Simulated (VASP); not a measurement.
**A VASP study of W (Tungsten) (PBE): structure first, properties next**

What structure and properties does PBE give W (Tungsten), and how near are they to the measured ones? The steps: relaxing cell and atoms (PBE), single point with fields (PBE), band structure (PBE), density of states (PBE), volume scan with PBE, fit for PBE, elastic constants (PBE), core levels (PBE) and band structure (PBE + SOC). The start is a cell from a database of measured crystal structures.

Method: PBE; plane waves and PAW (W), in the first sound run; inputs show where later runs differ, in VASP 6.6.1.

Experimental background.

For W, body-centred cubic (as-printed pure W, laser powder bed fusion), “Alloying Effects on the Microstructure and Properties of Laser Additively Manufactured Tungsten Materials” (2023, arxiv:2311.02034) gives, by synchrotron XRD, Rietveld refinement: lattice constant a (a of BCC W) 3.16047 ± 6e-05 Å [as-printed laser additively manufactured sample, below full density, with slight …].

**1. Set-up**

Before any relaxation, the start is as follows. It takes space group Im-3m (No. 229, cubic). Conventional cell: a = 3.165 Å, b = 3.165 Å, c = 3.165 Å, α = 90.00°, β = 90.00°, γ = 90.00°. W has 8 W at 2.74 Å nearest.

As a file:

```cif
data_structure
_symmetry_space_group_name_H-M 'P 1'
_symmetry_Int_Tables_number 1
_cell_length_a 2.7407
_cell_length_b 2.7407
_cell_length_c 2.7407
_cell_angle_alpha 109.471
_cell_angle_beta 109.471
_cell_angle_gamma 109.471
_cell_volume 15.85
loop_
_atom_site_label
_atom_site_type_symbol
_atom_site_fract_x
_atom_site_fract_y
_atom_site_fract_z
_atom_site_occupancy
W1 W 0.00000 0.00000 0.00000 1
```

**2. Relaxing cell and atoms (PBE)**

The start need not lie at this functional's minimum. ISIF = 3 frees volume, shape and positions, and EDIFFG sets the threshold on forces and stress at which the search stops. PBE, the usual starting point, adds the gradient of the density.

Input file INCAR:

```
SYSTEM = W
PREC = Accurate
ENCUT = 400
EDIFF = 1E-06
NELM = 100
ISMEAR = 1
SIGMA = 0.2
LREAL = .FALSE.
ALGO = Normal
GGA = PE
NBANDS = 9
LORBIT = 11
LWAVE = .FALSE.
LCHARG = .FALSE.
KPAR = 2
IBRION = 2
NSW = 60
ISIF = 3
EDIFFG = -0.01
```

Input file POSCAR:

```
W
1.0
   -1.5823450000      1.5823450000      1.5823450000
    1.5823450000     -1.5823450000      1.5823450000
    1.5823450000      1.5823450000     -1.5823450000
W
1
Direct
    0.0000000000      0.0000000000      0.0000000000
```

Input file KPOINTS:

```
Automatic mesh
0
Gamma
9 9 9
0 0 0
```

PAW data sets: W (PBE family, release 64).

Launch:

```bash
$ mpirun -np 2 vasp_std
```

The program printed:

```text
[banner, memory and clock lines left out]
running    2 mpi-ranks, on    1 nodes
 distrk:  each k-point on    1 cores,    2 groups
 distr:  one band on    1 cores,    1 groups

 POSCAR found type information on POSCAR W
 POSCAR found :  1 types and       1 ions
 LDA part: xc-table for (Slater+PW92), standard interpolation
 POSCAR, INCAR and KPOINTS ok, starting setup
 FFT: planning ... GRIDC
 FFT: planning ... GRID_SOFT
 FFT: planning ... GRID
 WAVECAR not read
 entering main loop
       N       E                     dE             d eps       ncg     rms          rms(c)
DAV:   1     0.239280539932E+01    0.23928E+01   -0.25178E+03   646   0.452E+02
DAV:   2    -0.133641929180E+02   -0.15757E+02   -0.14976E+02   717   0.112E+02
DAV:   3    -0.137103262073E+02   -0.34613E+00   -0.34485E+00   772   0.129E+01
DAV:   4    -0.137112161527E+02   -0.88995E-03   -0.88986E-03   721   0.676E-01
DAV:   5    -0.137112184578E+02   -0.23051E-05   -0.23062E-05   739   0.287E-02    0.206E+01
DAV:   6    -0.132247413238E+02    0.48648E+00   -0.34885E-01   711   0.382E+00    0.101E+01
DAV:   7    -0.130318636710E+02    0.19288E+00   -0.44344E-01   719   0.414E+00    0.374E-01
DAV:   8    -0.130308920034E+02    0.97167E-03   -0.24581E-03   672   0.391E-01    0.189E-01
DAV:   9    -0.130304668087E+02    0.42519E-03   -0.40535E-04   745   0.937E-02    0.625E-02
DAV:  10    -0.130304669835E+02   -0.17474E-06   -0.33768E-05   738   0.408E-02    0.178E-02
DAV:  11    -0.130304649802E+02    0.20033E-05   -0.68026E-07   457   0.104E-02    0.535E-03
DAV:  12    -0.130304650612E+02   -0.80989E-07   -0.21831E-08   345   0.156E-03
   1 F= -.13030465E+02 E0= -.13028671E+02  d E =-.130305E+02
 curvature:   0.00 expect dE= 0.000E+00 dE for cont linesearch  0.000E+00
 trial: gam= 0.00000 g(F)=  0.898E-64 g(S)=  0.452E-02 ort = 0.000E+00 (trialstep = 0.100E+01)
 search vector abs. value=  0.452E-02
 bond charge predicted
       N       E                     dE             d eps       ncg     rms          rms(c)
DAV:   1    -0.130290964831E+02    0.13685E-02   -0.22084E-01   632   0.333E+00    0.141E+00
DAV:   2    -0.130258419393E+02    0.32545E-02   -0.33128E-03   684   0.428E-01    0.608E-01
DAV:   3    -0.130248533102E+02    0.98863E-03   -0.25245E-03   768   0.310E-01    0.106E-02
DAV:   4    -0.130248599875E+02   -0.66773E-05   -0.15903E-05   674   0.266E-02    0.779E-03
DAV:   5    -0.130248650514E+02   -0.50640E-05   -0.15490E-05   690   0.186E-02    0.236E-03
DAV:   6    -0.130248652367E+02   -0.18523E-06   -0.94577E-08   353   0.256E-03
   2 F= -.13024865E+02 E0= -.13022924E+02  d E =0.559982E-02
 trial-energy change:    0.005600  1 .order    0.005468   -0.004521    0.015458
 step:   0.2195(harm=  0.2263)  dis= 0.00000  next Energy=   -13.030960 (dE=-0.495E-03)
 bond charge predicted
       N       E                     dE             d eps       ncg     rms          rms(c)
DAV:   1    -0.130334416326E+02   -0.85766E-02   -0.13621E-01   632   0.265E+00    0.110E+00
DAV:   2    -0.130314978106E+02    0.19438E-02   -0.19129E-03   694   0.321E-01    0.476E-01
DAV:   3    -0.130309370720E+02    0.56074E-03   -0.14777E-03   784   0.240E-01    0.872E-03
DAV:   4    -0.130309445553E+02   -0.74833E-05   -0.10807E-05   692   0.213E-02    0.789E-03
DAV:   5    -0.130309510171E+02   -0.64617E-05   -0.80726E-06   703   0.138E-02    0.172E-03
DAV:   6    -0.130309509211E+02    0.96008E-07   -0.72333E-08   321   0.214E-03
   3 F= -.13030951E+02 E0= -.13029123E+02  d E =-.485860E-03
 curvature:  -0.11 expect dE=-0.173E-08 dE for cont linesearch -0.173E-08
 trial: gam=-0.00183 g(F)=  0.165E-64 g(S)=  0.153E-07 ort = 0.831E-05 (trialstep = 0.844E+00)
 search vector abs. value=  0.100E-09
 reached required accuracy - stopping structural energy minimisation
```

The job ended after 4.2 s (2 MPI ranks of AMD EPYC 7R43, shared host; peak memory 0.19 GiB; 7.2 s of CPU time).

Lines that name or quote the potential files are left out of all logs, and their timing lines are given in words.

OUTCAR, selected parts (step 2):

```text
ion  position               nearest neighbor table
   1  0.000  0.000  0.000-

  LATTYP: Found a body centered cubic cell.
 ALAT       =     3.1646900000

 Subroutine GETGRP returns: Found 48 space group operations
 (whereof 48 operations were pure point group operations)

The static configuration has the point symmetry O_h .

 Found     35 irreducible k-points:

   k-points           NKPTS =     35   k-points in BZ     NKDIM =     35   number of bands    NBANDS=      9

   dimension x,y,z NGX =    18 NGY =   18 NGZ =   18
   dimension x,y,z NGXF=    36 NGYF=   36 NGZF=   36

   ENCUT  =  400.0 eV  29.40 Ry    5.42 a.u.   4.47  4.47  4.47*2*pi/ulx,y,z

   NELECT =       6.0000    total number of electrons

 k-points in reciprocal lattice and weights: Automatic mesh
   0.00000000  0.00000000  0.00000000       0.001
   0.11111111  0.00000000  0.00000000       0.016
   0.22222222  0.00000000  0.00000000       0.016
   0.33333333  0.00000000  0.00000000       0.016
   0.44444444  0.00000000  0.00000000       0.016
   0.11111111  0.11111111  0.00000000       0.033
   0.22222222  0.11111111  0.00000000       0.066
   0.33333333  0.11111111 -0.00000000       0.066
   0.44444444  0.11111111  0.00000000       0.033
[...]
-0.44444444 -0.44444444  0.33333333       0.011
  -0.44444444  0.44444444  0.44444444       0.008

 average (electrostatic) potential at core
       1 -37.9914

 E-fermi :   7.8179

 k-point     1 :       0.0000    0.0000    0.0000
  band No.  band energies     occupation
      1      -1.8262      2.00000
      2       6.5239      2.00000
      3       6.5239      2.00000
      4       6.5239      2.00000
      5       9.9664     -0.00000
      6       9.9664     -0.00000
      7      22.9677      0.00000
      8      22.9677      0.00000
      9      22.9677      0.00000

 k-point     2 :       0.1111    0.0000    0.0000
  band No.  band energies     occupation
      1      -1.2605      2.00000
      2       6.1867      2.00000
      3       6.4219      2.00000
      4       7.0952      2.00000
      5       9.5174     -0.00000
      6       9.9822     -0.00000
      7      23.4011      0.00000
      8      23.9579      0.00000
      9      24.2247      0.00000

 k-point     3 :       0.2222    0.0000    0.0000
  band No.  band energies     occupation
      1       0.1641      2.00000
      2       5.4319      2.00000
      3       5.9889      2.00000
      4       8.7291     -0.00000
      5       9.2832     -0.00000
      6      10.1065     -0.00000
      7      23.3771      0.00000
      8      25.0215      0.00000
    ...

  Total        0.0003248      0.0003248      0.0003248      0.0000000      0.0000000      0.0000000
  in kB        0.0326574      0.0326574      0.0326574      0.0000000      0.0000000      0.0000000
  external PRESSURE =       0.0326574 kB  Pullay stress =       0.0000000 kB

  energy-cutoff  :      400.00
  volume of cell :       15.94
      direct lattice vectors                 reciprocal lattice vectors
    -1.585306847  1.585306847  1.585306847     0.000000000  0.315396354  0.315396354
     1.585306847 -1.585306847  1.585306847     0.315396354  0.000000000  0.315396354
     1.585306847  1.585306847 -1.585306847     0.315396354  0.315396354  0.000000000

 POSITION                                       TOTAL-FORCE (eV/Angst)
 -----------------------------------------------------------------------------------
      0.00000      0.00000     -0.00000         0.000000     -0.000000      0.000000
 -----------------------------------------------------------------------------------
    total drift:                                0.000000     -0.000000      0.000000

  FREE ENERGIE OF THE ION-ELECTRON SYSTEM (eV)
  ---------------------------------------------------
  free  energy   TOTEN  =       -13.0309509211 eV

  energy  without entropy=      -13.0254658661  energy(sigma->0) =      -13.02912257

 reached required accuracy - stopping structural energy minimisation

 total charge
# of ion       s       p       d       tot
------------------------------------------
    1        0.676   0.716   4.152   5.545

[... 3 further parts left out ...]
```

The k-mesh is coarse for a metal. The data set W keeps the semicore shell frozen, which is cheaper and a little less accurate. The run keeps the 48 symmetry operations of its start, so it cannot find a distortion of lower symmetry.

Step by step:

| step | energy less that of the first step (eV) | largest force (eV/Å) | pressure (GPa) | volume (Å³) |
| --- | --- | --- | --- | --- |
| 1 | 0.0000 | 0.0000 | 1.79 | 15.85 |
| 2 | 0.0056 | 0.0000 | -5.96 | 16.26 |
| 3 | -0.0005 | 0.0000 | 0.00 | 15.94 |

| conventional cell, symmetrised | before | after | change |
| --- | --- | --- | --- |
| a (Å) | 3.165 | 3.171 | +0.2 % |
| b (Å) | 3.165 | 3.171 | +0.2 % |
| c (Å) | 3.165 | 3.171 | +0.2 % |
| volume (Å³/atom) | 15.85 | 15.94 | +0.6 % |

The relaxed structure:

```xyz
1
Lattice="-1.5853 1.5853 1.5853 1.5853 -1.5853 1.5853 1.5853 1.5853 -1.5853" Properties=species:S:1:pos:R:3 pbc="T T T"
W     0.0000    0.0000    0.0000
```

This step gave:

```
electrons                              : 6
bands                                  : 9
irreducible k-points                   : 35
symmetry operations                    : 48
free energy (TOTEN)                    : -13.03 eV
energy at zero smearing                : -13.03 eV
Fermi energy                           : 7.818 eV
pressure                               : 0.003266 GPa
metallic, judged on the points sampled : yes
SCF cycles over all ionic steps        : 24
```

It ends with forces that vanish by symmetry and a pressure of 0.00 GPa. The volume lies +0.6 % from that of the database's start.

**3. Single point with fields (PBE)**

A single point on the relaxed cell gives a clean self-consistent state, with density, ELF and potential written out.

Changes to INCAR since step 2:

```diff
@@ -13,7 +13,5 @@
 LWAVE = .FALSE.
-LCHARG = .FALSE.
-KPAR = 2
-IBRION = 2
-NSW = 60
-ISIF = 3
-EDIFFG = -0.01
+LCHARG = .TRUE.
+ISIF = 2
+LELF = .TRUE.
+LVHAR = .TRUE.
```

Input file POSCAR:

```
W
1.0
   -1.5853068471      1.5853068471      1.5853068471
    1.5853068471     -1.5853068471      1.5853068471
    1.5853068471      1.5853068471     -1.5853068471
W
1
Direct
    0.0000000000      0.0000000000      0.0000000000
```

KPOINTS is that of step 2.

Launch:

```bash
$ mpirun -np 2 vasp_std
```

The program printed:

```text
[banner, memory and clock lines left out]
running    2 mpi-ranks, on    1 nodes
 distrk:  each k-point on    2 cores,    1 groups
 distr:  one band on    1 cores,    2 groups

 POSCAR found type information on POSCAR W
 POSCAR found :  1 types and       1 ions
 LDA part: xc-table for (Slater+PW92), standard interpolation
|                                                                             |
|           W    W    AA    RRRRR   N    N  II  N    N   GGGG   !!!           |
|           W    W   A  A   R    R  NN   N  II  NN   N  G    G  !!!           |
|           W    W  A    A  R    R  N N  N  II  N N  N  G       !!!           |
|           W WW W  AAAAAA  RRRRR   N  N N  II  N  N N  G  GGG   !            |
|           WW  WW  A    A  R   R   N   NN  II  N   NN  G    G                |
|           W    W  A    A  R    R  N    N  II  N    N   GGGG   !!!           |
|                                                                             |
|     The number of bands has been changed from the values supplied in        |
|     The orbitals not found in the WAVECAR file will be initialized with     |
|     random numbers, which is usually adequate. For correlated               |
|     calculations, however, you should redo the groundstate calculation.     |
|     I found NBANDS = 9. Now, NBANDS = 10.                                   |
|                                                                             |

 POSCAR, INCAR and KPOINTS ok, starting setup
 FFT: planning ... GRIDC
 FFT: planning ... GRID_SOFT
 FFT: planning ... GRID
 WAVECAR not read
 entering main loop
       N       E                     dE             d eps       ncg     rms          rms(c)
DAV:   1     0.566556244994E+01    0.56656E+01   -0.25622E+03   700   0.415E+02
DAV:   2    -0.133444276212E+02   -0.19010E+02   -0.17824E+02   838   0.115E+02
DAV:   3    -0.137164216732E+02   -0.37199E+00   -0.37091E+00   822   0.123E+01
DAV:   4    -0.137172843017E+02   -0.86263E-03   -0.86259E-03   778   0.706E-01
DAV:   5    -0.137172868993E+02   -0.25975E-05   -0.25973E-05   792   0.366E-02    0.204E+01
DAV:   6    -0.132261720633E+02    0.49111E+00   -0.32135E-01   772   0.347E+00    0.996E+00
DAV:   7    -0.130323553416E+02    0.19382E+00   -0.41143E-01   796   0.374E+00    0.376E-01
DAV:   8    -0.130314260988E+02    0.92924E-03   -0.29384E-03   752   0.400E-01    0.203E-01
DAV:   9    -0.130309974613E+02    0.42864E-03   -0.41680E-04   796   0.870E-02    0.881E-02
DAV:  10    -0.130309905574E+02    0.69040E-05   -0.52805E-05   798   0.488E-02    0.204E-02
DAV:  11    -0.130309886694E+02    0.18880E-05   -0.11248E-06   642   0.116E-02    0.694E-03
DAV:  12    -0.130309887529E+02   -0.83562E-07   -0.20941E-08   376   0.120E-03
   1 F= -.13030989E+02 E0= -.13029160E+02  d E =-.548503E-02
```

It took 2.8 s on 2 MPI ranks; peak memory 0.15 GiB; 4.6 s of CPU time.

From OUTCAR (step 3):

```text
  LATTYP: Found a body centered cubic cell.
 ALAT       =     3.1706136942

The static configuration has the point symmetry O_h .

 Found     35 irreducible k-points:

   k-points           NKPTS =     35   k-points in BZ     NKDIM =     35   number of bands    NBANDS=     10

   ENCUT  =  400.0 eV  29.40 Ry    5.42 a.u.   4.48  4.48  4.48*2*pi/ulx,y,z

   NELECT =       6.0000    total number of electrons

 E-fermi :   7.8179

 k-point     1 :       0.0000    0.0000    0.0000
  band No.  band energies     occupation
      1      -1.8262      2.00000
      2       6.5239      2.00000
      3       6.5239      2.00000
      4       6.5239      2.00000
      5       9.9664     -0.00000
      6       9.9664     -0.00000
      7      22.9677      0.00000
      8      22.9677      0.00000
      9      22.9677      0.00000
    ...

 k-point     2 :       0.1111    0.0000    0.0000
  band No.  band energies     occupation
      1      -1.2605      2.00000
      2       6.1866      2.00000
      3       6.4219      2.00000
      4       7.0951      2.00000
      5       9.5174     -0.00000
      6       9.9822     -0.00000
      7      23.4011      0.00000
      8      23.9579      0.00000
      9      24.2247      0.00000
    ...

  Total        0.0006588      0.0006588      0.0006588     -0.0000000      0.0000000      0.0000000
  in kB        0.0662267      0.0662267      0.0662267     -0.0000000      0.0000000      0.0000000
  external PRESSURE =       0.0662267 kB  Pullay stress =       0.0000000 kB

 POSITION                                       TOTAL-FORCE (eV/Angst)
 -----------------------------------------------------------------------------------
      0.00000      0.00000      0.00000         0.000000      0.000000     -0.000000
 -----------------------------------------------------------------------------------
    total drift:                               -0.000000      0.000000      0.000000

  FREE ENERGIE OF THE ION-ELECTRON SYSTEM (eV)
  ---------------------------------------------------
  free  energy   TOTEN  =       -13.0309887529 eV

  energy  without entropy=      -13.0255037184  energy(sigma->0) =      -13.02916041

[... 6 parts as in an earlier step ...]

[... 5 further parts left out ...]
```

This step gave:

```yaml
scf_cycles: 12
bands: 10
pressure: 0.006623 GPa
```

Valence electrons inside each PAW sphere by angular momentum. Sphere charges, by row:

```
atom  s (e)  p (e)  d (e)  tot (e)
  W1  0.676  0.716  4.152    5.545
```

Electrostatic potential energy in the ac plane of the conventional cell at fractional y = 0.000, with atoms of W within 0.2 Å of it. With pseudopotentials it is smooth inside the atoms' cores, unlike the true potential.

Values in eV, 14 rows by 14 columns, each cell a mean:
```
-32 -31 -27 -21 -13  -6  -1   0  -2  -8 -15 -23 -29 -32
-30 -28 -24 -18 -11  -4  -1   0  -1  -6 -13 -19 -26 -29
-24 -22 -18 -13  -7  -2   0   1   0  -4  -9 -14 -19 -23
-16 -15 -12  -7  -3  -1   1   1   0  -1  -5  -9 -13 -15
 -9  -8  -5  -3  -1   0   1   1   1   0  -1  -4  -6  -8
 -2  -2  -1   0   0   1   0   0   0   1   0   0  -1  -2
  0   0   1   1   1   1   0   0   0   1   1   1   0   0
 -2  -1   0   0   1   1   0   0   0   1   1   0  -1  -1
 -6  -5  -3  -2   0   0   1   1   1   0  -1  -2  -4  -6
-14 -13 -10  -6  -3   0   1   1   0  -1  -3  -7 -11 -13
-22 -20 -16 -11  -6  -2   0   1   0  -3  -7 -13 -18 -21
-28 -27 -22 -16 -10  -3   0   1  -1  -5 -12 -18 -24 -27
-32 -31 -27 -20 -13  -5  -1   0  -2  -8 -15 -22 -28 -31
-32 -32 -28 -22 -14  -6  -2   0  -2  -9 -16 -24 -30 -32
```
Columns run along a (3.2 Å; values clipped at the 3rd and 97th percentile), rows up along c (3.2 Å), edges of the conventional cell, whose origin can differ from the input's. Atoms in or near the plane, at fractional coordinates: W at (0.00, 0.00).

ELF in the ac plane of the conventional cell at fractional y = 0.000, with atoms of W within 0.2 Å of it. It is the smooth field of the valence electrons, not physical close to the nuclei.

Ten even steps from '0' (0.00) to '9' (0.53), each cell a mean:
```
00012468632000
00123579753200
01345799875420
12467899987532
33578999998753
56899988899876
78999988899998
67899988899976
34689999998754
12467999987532
01356899976421
00134689854310
00012478632100
00001367531000
```
Columns run along a (3.2 Å), rows up along c (3.2 Å), edges of the conventional cell, whose origin can differ from the input's. Atoms in or near the plane, at fractional coordinates: W at (0.00, 0.00).

Valence density in the ac plane of the conventional cell at fractional y = 0.000, with atoms of W within 0.2 Å of it. It is the smooth field of the valence electrons, not physical close to the nuclei.

Ten even steps from '0' (0.26 e/Å³) to '9' (0.85 e/Å³), each cell a mean:
```
87531000002367
56531000002466
34431000002343
12211000001222
00100000000000
00000000000000
00000000000000
00000000000000
00000000000000
11111000001111
23321000001333
45531000012455
87531000002467
98421000001358
```
Columns run along a (3.2 Å), rows up along c (3.2 Å), edges of the conventional cell, whose origin can differ from the input's. Atoms in or near the plane, at fractional coordinates: W at (0.00, 0.00).

In this run the pressure is 0.01 GPa, small enough to go on; single stress components reach 0.01 GPa.

(Continued in part 2 of 5.)

[Lines on the potential files, build, host, timing and source positions are cut from VASP's logs without a mark.]

[Logs are printed without paths, hosts, clocks, repeated set-up lines and the standing remarks that a program may print on its own settings, such as how far it seeks lower states.]

[Hosts, paths, dates, database ids (printed as entryN), source tags and the programs' standing remarks are cut or masked in the printed files.]

[A measured line is paired with the nearest computed mode of its activity, which favours agreement.]

[In band tables of VASP the shares of atoms and orbitals are scaled to a sum of 1 inside the atoms' spheres.]
